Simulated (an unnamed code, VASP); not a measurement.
**One calculation of CdAg, two programs**

```
CELL_PARAMETERS angstrom
1.71462 -2.44383 0.00000
1.71462 2.44383 0.00000
0.00000 0.00000 4.64360
ATOMIC_POSITIONS crystal
Cd 0.50000 0.50000 0.50000
Ag 0.00000 0.00000 0.00000
```

Alike in both runs: task single point; functional LDA; k mesh 16 × 16 × 10; occupations gaussian, width 0.1 eV; no spin polarisation.

|  | VASP | unnamed code |
| --- | --- | --- |
| version | VASP 6.6.1 | unnamed code |
| potentials or method | VASP PAW LDA potentials, release 64 (Cd, Ag), cutoff 520 eV | scalar-relativistic, plane waves, PAW |
| valence electrons in the cell | 23 | 39 |

|  | VASP | unnamed code | unnamed code less VASP |
| --- | --- | --- | --- |
| gap on the k mesh at the Fermi level (eV) | none | none | - |
| pressure (GPa) | -8.2 | -8.7 | -0.47 |
| traceless stress, the component that is largest in VASP (GPa) | -1.25 | -1.13 | +0.116 |

LDA's correlation is that of Perdew and Zunger in VASP and of Perdew and Wang (1992) in the unnamed code. A gap of «none» marks a metal or a gap that the smearing closes. VASP's potentials hold 23 valence electrons a cell and the unnamed code's 39, so a difference there can come from the potentials and not from the codes.
